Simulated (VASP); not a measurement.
# Rb2TlInCl6 (I4/m) in VASP: notebook, part 2 of 2

VASP 6.6.1. The steps go on from the part before.

## Step 4: Single point, PBEsol (atoms displaced along a vibrational mode)

Input file INCAR:

```
PREC = Accurate
ENCUT = 520
EDIFF = 1E-6
ISMEAR = 0
SIGMA = 0.05
LREAL = False
LASPH = True
NELM = 80
ALGO = Normal
ISIF = 2
LWAVE = False
LCHARG = False
GGA = PS
NBANDS = 54
```

Input file KPOINTS:

```
Automatic mesh
0
Gamma
  4 4 4
```

Input file POSCAR:

```
Rb2TlInCl6
1.0
    0.0000000000      5.4638810004      5.4638810004
    5.4638810004      0.0000000000      5.4638810004
    5.4638810004      5.4638810004      0.0000000000
Rb Tl In Cl
2 1 1 6
Direct
    0.7500000000      0.7500000000      0.7500000000
    0.2500000000      0.2500000000      0.2500000000
    0.5000000000      0.5000000000      0.5000000000
    0.0000000000      0.0000000000      0.0000000000
    0.7883090815      0.2116909185      0.2482949367
    0.2299929276      0.2299929276      0.7700070724
    0.2116909185      0.7883090815      0.7517050633
    0.2482949367      0.7517050633      0.2116909185
    0.7517050633      0.2482949367      0.7883090815
    0.7700070724      0.7700070724      0.2299929276
```

Potentials or basis: VASP PAW PBE potentials, release 64 (Rb_sv, Tl_d, In_d, Cl).

Started as:

```bash
$ cat potpaw_PBE.64/Rb_sv/POTCAR potpaw_PBE.64/Tl_d/POTCAR potpaw_PBE.64/In_d/POTCAR potpaw_PBE.64/Cl/POTCAR > POTCAR
$ mpirun -np 1 vasp_std > vasp.out
```

OUTCAR:

```text
PREC = Accurate
   ENCUT = 520
   EDIFF = 1E-6
   ISMEAR = 0
   LREAL = False
   LASPH = True
   NELM = 80
   ISIF = 2
   GGA = PS

 ion  position               nearest neighbor table
   1  0.750  0.750  0.750-   7 3.73   5 3.73   9 3.73   8 3.73   6 3.87  10 3.87   6 3.87  10 3.87
                             9 4.01   5 4.01   7 4.01   8 4.01   4 4.73   3 4.73   3 4.73   4 4.73
   2  0.250  0.250  0.250-   9 3.73   8 3.73   7 3.73   5 3.73   6 3.87  10 3.87  10 3.87   6 3.87
                             9 4.01   5 4.01   7 4.01   8 4.01   3 4.73   4 4.73   4 4.73   4 4.73
   3  0.500  0.500  0.500-   6 2.95  10 2.95   7 2.96   8 2.96   9 2.96   5 2.96   2 4.73   2 4.73
                             1 4.73   2 4.73   2 4.73   1 4.73   1 4.73   1 4.73
   4  0.000  0.000  0.000-   6 2.51  10 2.51   7 2.52   8 2.52   9 2.52   5 2.52   1 4.73   1 4.73
                             1 4.73   2 4.73   1 4.73   2 4.73   2 4.73   2 4.73
   5  0.788  0.212  0.248-   4 2.52   3 2.96   1 3.73   2 3.73   1 4.01   2 4.01
   6  0.230  0.230  0.770-   4 2.51   3 2.95   2 3.87   1 3.87   1 3.87   2 3.87
   7  0.212  0.788  0.752-   4 2.52   3 2.96   1 3.73   2 3.73   1 4.01   2 4.01
   8  0.248  0.752  0.212-   4 2.52   3 2.96   1 3.73   2 3.73   2 4.01   1 4.01
   9  0.752  0.248  0.788-   4 2.52   3 2.96   1 3.73   2 3.73   2 4.01   1 4.01
  10  0.770  0.770  0.230-   4 2.51   3 2.95   1 3.87   1 3.87   2 3.87   2 3.87

  LATTYP: Found a face centered cubic cell.
 ALAT       =    10.9277620008

  Lattice vectors:

 A1 = (   0.0000000000,   5.4638810004,   5.4638810004)
 A2 = (   5.4638810004,   0.0000000000,   5.4638810004)
 A3 = (   5.4638810004,   5.4638810004,   0.0000000000)

Analysis of symmetry for initial positions (statically):
=====================================================================
 Subroutine PRICEL returns:
 Original cell was already a primitive cell.

 Routine SETGRP: Setting up the symmetry group for a
 face centered cubic supercell.

 Subroutine GETGRP returns: Found  8 space group operations
 (whereof  8 operations were pure point group operations)
 out of a pool of 48 trial point group operations.

The static configuration has the point symmetry C_4h.

Analysis of symmetry for dynamics (positions and initial velocities):
=====================================================================
 Subroutine PRICEL returns:
 Original cell was already a primitive cell.

 Routine SETGRP: Setting up the symmetry group for a
 face centered cubic supercell.

 Subroutine GETGRP returns: Found  8 space group operations
 (whereof  8 operations were pure point group operations)
 out of a pool of 48 trial point group operations.

The dynamic configuration has the point symmetry C_4h.

 Subroutine INISYM returns: Found  8 space group operations
 (whereof  8 operations are pure point group operations),
 and found     1 'primitive' translations

----------------------------------------------------------------------------------------

                                     Primitive cell

  volume of cell :     326.2374

  direct lattice vectors                    reciprocal lattice vectors
     0.000000000  5.463881000  5.463881000    -0.091510046  0.091510046  0.091510046
     5.463881000  0.000000000  5.463881000     0.091510046 -0.091510046  0.091510046
     5.463881000  5.463881000  0.000000000     0.091510046  0.091510046 -0.091510046

  length of vectors
[... 72 lines left out ...]
   dimension x,y,z NGX =    60 NGY =   60 NGZ =   60
   dimension x,y,z NGXF=   120 NGYF=  120 NGZF=  120
   ions per type =               2   1   1   6
   NGX,Y,Z   is equivalent  to a cutoff of  12.91, 12.91, 12.91 a.u.
   NGXF,Y,Z  is equivalent  to a cutoff of  25.82, 25.82, 25.82 a.u.
 SYSTEM =  unknown system
   PREC   = accura    normal or accurate (medium, high low for compatibility)
   ISTART =      0    job   : 0-new  1-cont  2-samecut
   ICHARG =      2    charge: 1-file 2-atom 10-const
   ISPIN  =      1    spin polarized calculation?
   LNONCOLLINEAR =      F non collinear calculations
   LSORBIT =      F    spin-orbit coupling
   LASPH  =      T    aspherical Exc in radial PAW
   ENCUT  =  520.0 eV  38.22 Ry    6.18 a.u.  14.37 14.37 14.37*2*pi/ulx,y,z
   NELM   =     80;   NELMIN=  2; NELMDL= -5     # of ELM steps
   EDIFF  = 0.1E-05   stopping-criterion for ELM
   LREAL  =      F    real-space projection
   EDIFFG = 0.1E-04   stopping-criterion for IOM
   NSW    =      0    number of steps for IOM
   IBRION =     -1    ionic relax: 0-MD 1-quasi-New 2-CG
   NFREE  =      0    steps in history (QN), initial steepest desc. (CG)
   ISIF   =      2    stress and relaxation
   ISYM   =      2    0-nonsym 1-usesym 2-fastsym
   POTIM  = 0.5000    time-step for ionic-motion
   TEBEG  =    0.0;   TEEND  =   0.0 temperature during run
   PSTRESS=    0.0 pullay stress
   NELECT =      86.0000    total number of electrons
   NUPDOWN=      -1.0000    fix difference up-down
   EMIN   =  10.00;   EMAX   =-10.00  energy-range for DOS
   EFERMI =   0.00;   METHOD = LEGACY
   ISMEAR =     0;   SIGMA  =   0.05  broadening in eV -4-tet -1-fermi 0-gaus
   EFERMI_NEDOS =   21; number of points for ismear=-14 and -15
   IALGO  =     38    algorithm
   IMIX   =      4    mixing-type and parameters
     AMIX     =   0.40;   BMIX     =  1.00
     AMIX_MAG =   1.60;   BMIX_MAG =  1.00
  volume/ion in A,a.u.               =      32.62       220.16
  Fermi-wavevector in a.u.,A,eV,Ry     =   1.049695  1.983636 14.991707  1.101859
  Thomas-Fermi vector in A             =   2.184668
   LORBIT       =      0    0 simple, 1 ext, 2 COOP (PROOUT), +10 PAW based schemes
   GGA     = PS    functional components
   LHFCALC =     F    Hartree Fock is set to
   AEXX    =    0.0000 exact exchange contribution
   IVDW    =     0    specifies the selected vdW correction
   LEPSILON=     F    determine dielectric tensor
   LRPA    =     F    only Hartree local field effects (RPA)
 non-spin polarized calculation
 Gauss-broadening in eV      SIGMA  =   0.05
  energy-cutoff  :      520.00
  volume of cell :      326.24
 maximum number of plane-waves:      8836
 NGX is ok and might be reduce to    60
   NGX = 29   NGY = 29   NGZ = 29

 number of electron      85.9999995 magnetization

 Free energy of the ion-electron system (eV)
  ---------------------------------------------------
  ext. energy  EPLUGINS =         0.00000000
  ---------------------------------------------------
  free energy    TOTEN  =       -33.89116574 eV

  energy without entropy =      -33.89116574  energy(sigma->0) =      -33.89116574

 E-fermi :   0.8847     XC(G=0):  -7.9071

 val. band max:        0.6132669417   @ k =   0.5000   0.5000   0.0000
 cond. band min:       2.7782655574   @ k =   0.5000   0.0000   0.0000
 fundamental gap:      2.1649986156
 Fermi energy:         0.8847295741

 k-point     1 :       0.0000    0.0000    0.0000
  band No.  band energies     occupation
      1     -25.2371      2.00000
      2     -25.2358      2.00000
      3     -14.0347      2.00000
      4     -14.0165      2.00000
      5     -13.8771      2.00000
      6     -13.3705      2.00000
[... 787 lines left out ...]
     53       7.5658      0.00000
     54       7.7938      0.00000

------------------------ aborting loop because EDIFF is reached ----------------------------------------

  FORCE on cell =-STRESS in cart. coord.  units (eV):
  Direction    XX          YY          ZZ          XY          YZ          ZX
  --------------------------------------------------------------------------------------
  -------------------------------------------------------------------------------------
  Total       -0.3267904     -0.3267904     -0.1600228     -0.0000001     -0.0000000      0.0000000
  in kB       -1.6048933     -1.6048933     -0.7858847     -0.0000003     -0.0000000      0.0000000
  external PRESSURE =      -1.3318904 kB  Pullay stress =       0.0000000 kB

 VOLUME and BASIS-vectors are now :
 -----------------------------------------------------------------------------
  energy-cutoff  :      520.00
  volume of cell :      326.24
      direct lattice vectors                 reciprocal lattice vectors
     0.000000000  5.463881000  5.463881000    -0.091510046  0.091510046  0.091510046
     5.463881000  0.000000000  5.463881000     0.091510046 -0.091510046  0.091510046
     5.463881000  5.463881000  0.000000000     0.091510046  0.091510046 -0.091510046

 POSITION                                       TOTAL-FORCE (eV/Angst)
 -----------------------------------------------------------------------------------
      8.19582      8.19582      8.19582        -0.000000     -0.000000     -0.000000
      2.73194      2.73194      2.73194        -0.000000     -0.000000     -0.000000
      5.46388      5.46388      5.46388        -0.000000     -0.000000     -0.000000
      0.00000      0.00000      0.00000        -0.000000     -0.000000     -0.000000
      2.51331      5.66388      5.46388        -0.042825      0.070623     -0.000000
      5.46388      5.46388      2.51331        -0.000000     -0.000000     -0.021359
      8.41445      5.26388      5.46388         0.042825     -0.070623     -0.000000
      5.26388      2.51331      5.46388        -0.070623     -0.042825     -0.000000
      5.66388      8.41445      5.46388         0.070623      0.042825     -0.000000
      5.46388      5.46388      8.41445        -0.000000     -0.000000      0.021359
 -----------------------------------------------------------------------------------
    total drift:                                0.000000     -0.000000      0.000000

  FREE ENERGIE OF THE ION-ELECTRON SYSTEM (eV)
  ---------------------------------------------------
  free  energy   TOTEN  =       -33.8911657389 eV

  energy  without entropy=      -33.8911657389  energy(sigma->0) =      -33.89116574
```

Run time: 4.8 min. Hardware: 1 thread of Intel Xeon Platinum 8375C at 2.90GHz (Ice Lake), shared host; peak memory 0.65 GiB.

What came out:

```
Free energy            : -33.8912 eV
Pressure               : -0.1 GPa
Largest force          : 0.083 eV/Å
Band gap on the k mesh : 2.17 eV (least direct gap 2.92 eV)
```

Forces in eV/Å, atoms in the order of the input:
```
Rb   0.000  0.000  0.000
Rb   0.000  0.000  0.000
Tl   0.000  0.000  0.000
In   0.000  0.000  0.000
Cl  -0.043  0.071  0.000
Cl   0.000  0.000 -0.021
Cl   0.043 -0.071  0.000
Cl  -0.071 -0.043  0.000
Cl   0.071  0.043  0.000
Cl   0.000  0.000  0.021
```

Stress tensor (GPa, compression positive):
```
-0.16  0.00  0.00
 0.00 -0.16  0.00
 0.00  0.00 -0.08
```

Caveat: the cell differs from its parent crystal (atoms displaced along a vibrational mode); the PAW data sets were made with another functional, which shifts forces and pressure a little; spin-orbit coupling is left out, which moves the levels of the heavy elements.

## Step 5: Overview

```csv
cell,gap on the mesh (eV),pressure (GPa),largest force (eV/Å)
"as given, atomic positions A",2.12,-0.4,0.19
"as given, atomic positions B",2.15,-0.3,0.13
"as given, atomic positions C",2.17,-0.1,0.08
```

Alike in all rows: task single point; level PBEsol; potentials or basis VASP PAW PBE potentials, release 64 (Rb_sv, Tl_d, In_d, Cl); no spin polarisation; k mesh 4 × 4 × 4; cutoff (eV) 520; smearing gaussian 0.05 eV.

Caveats: the PAW data sets were made with another functional, which shifts forces and pressure a little; spin-orbit coupling is left out, which moves the levels of the heavy elements.

Total energies depend on the potentials used, so only differences within one code and one set of settings carry meaning.
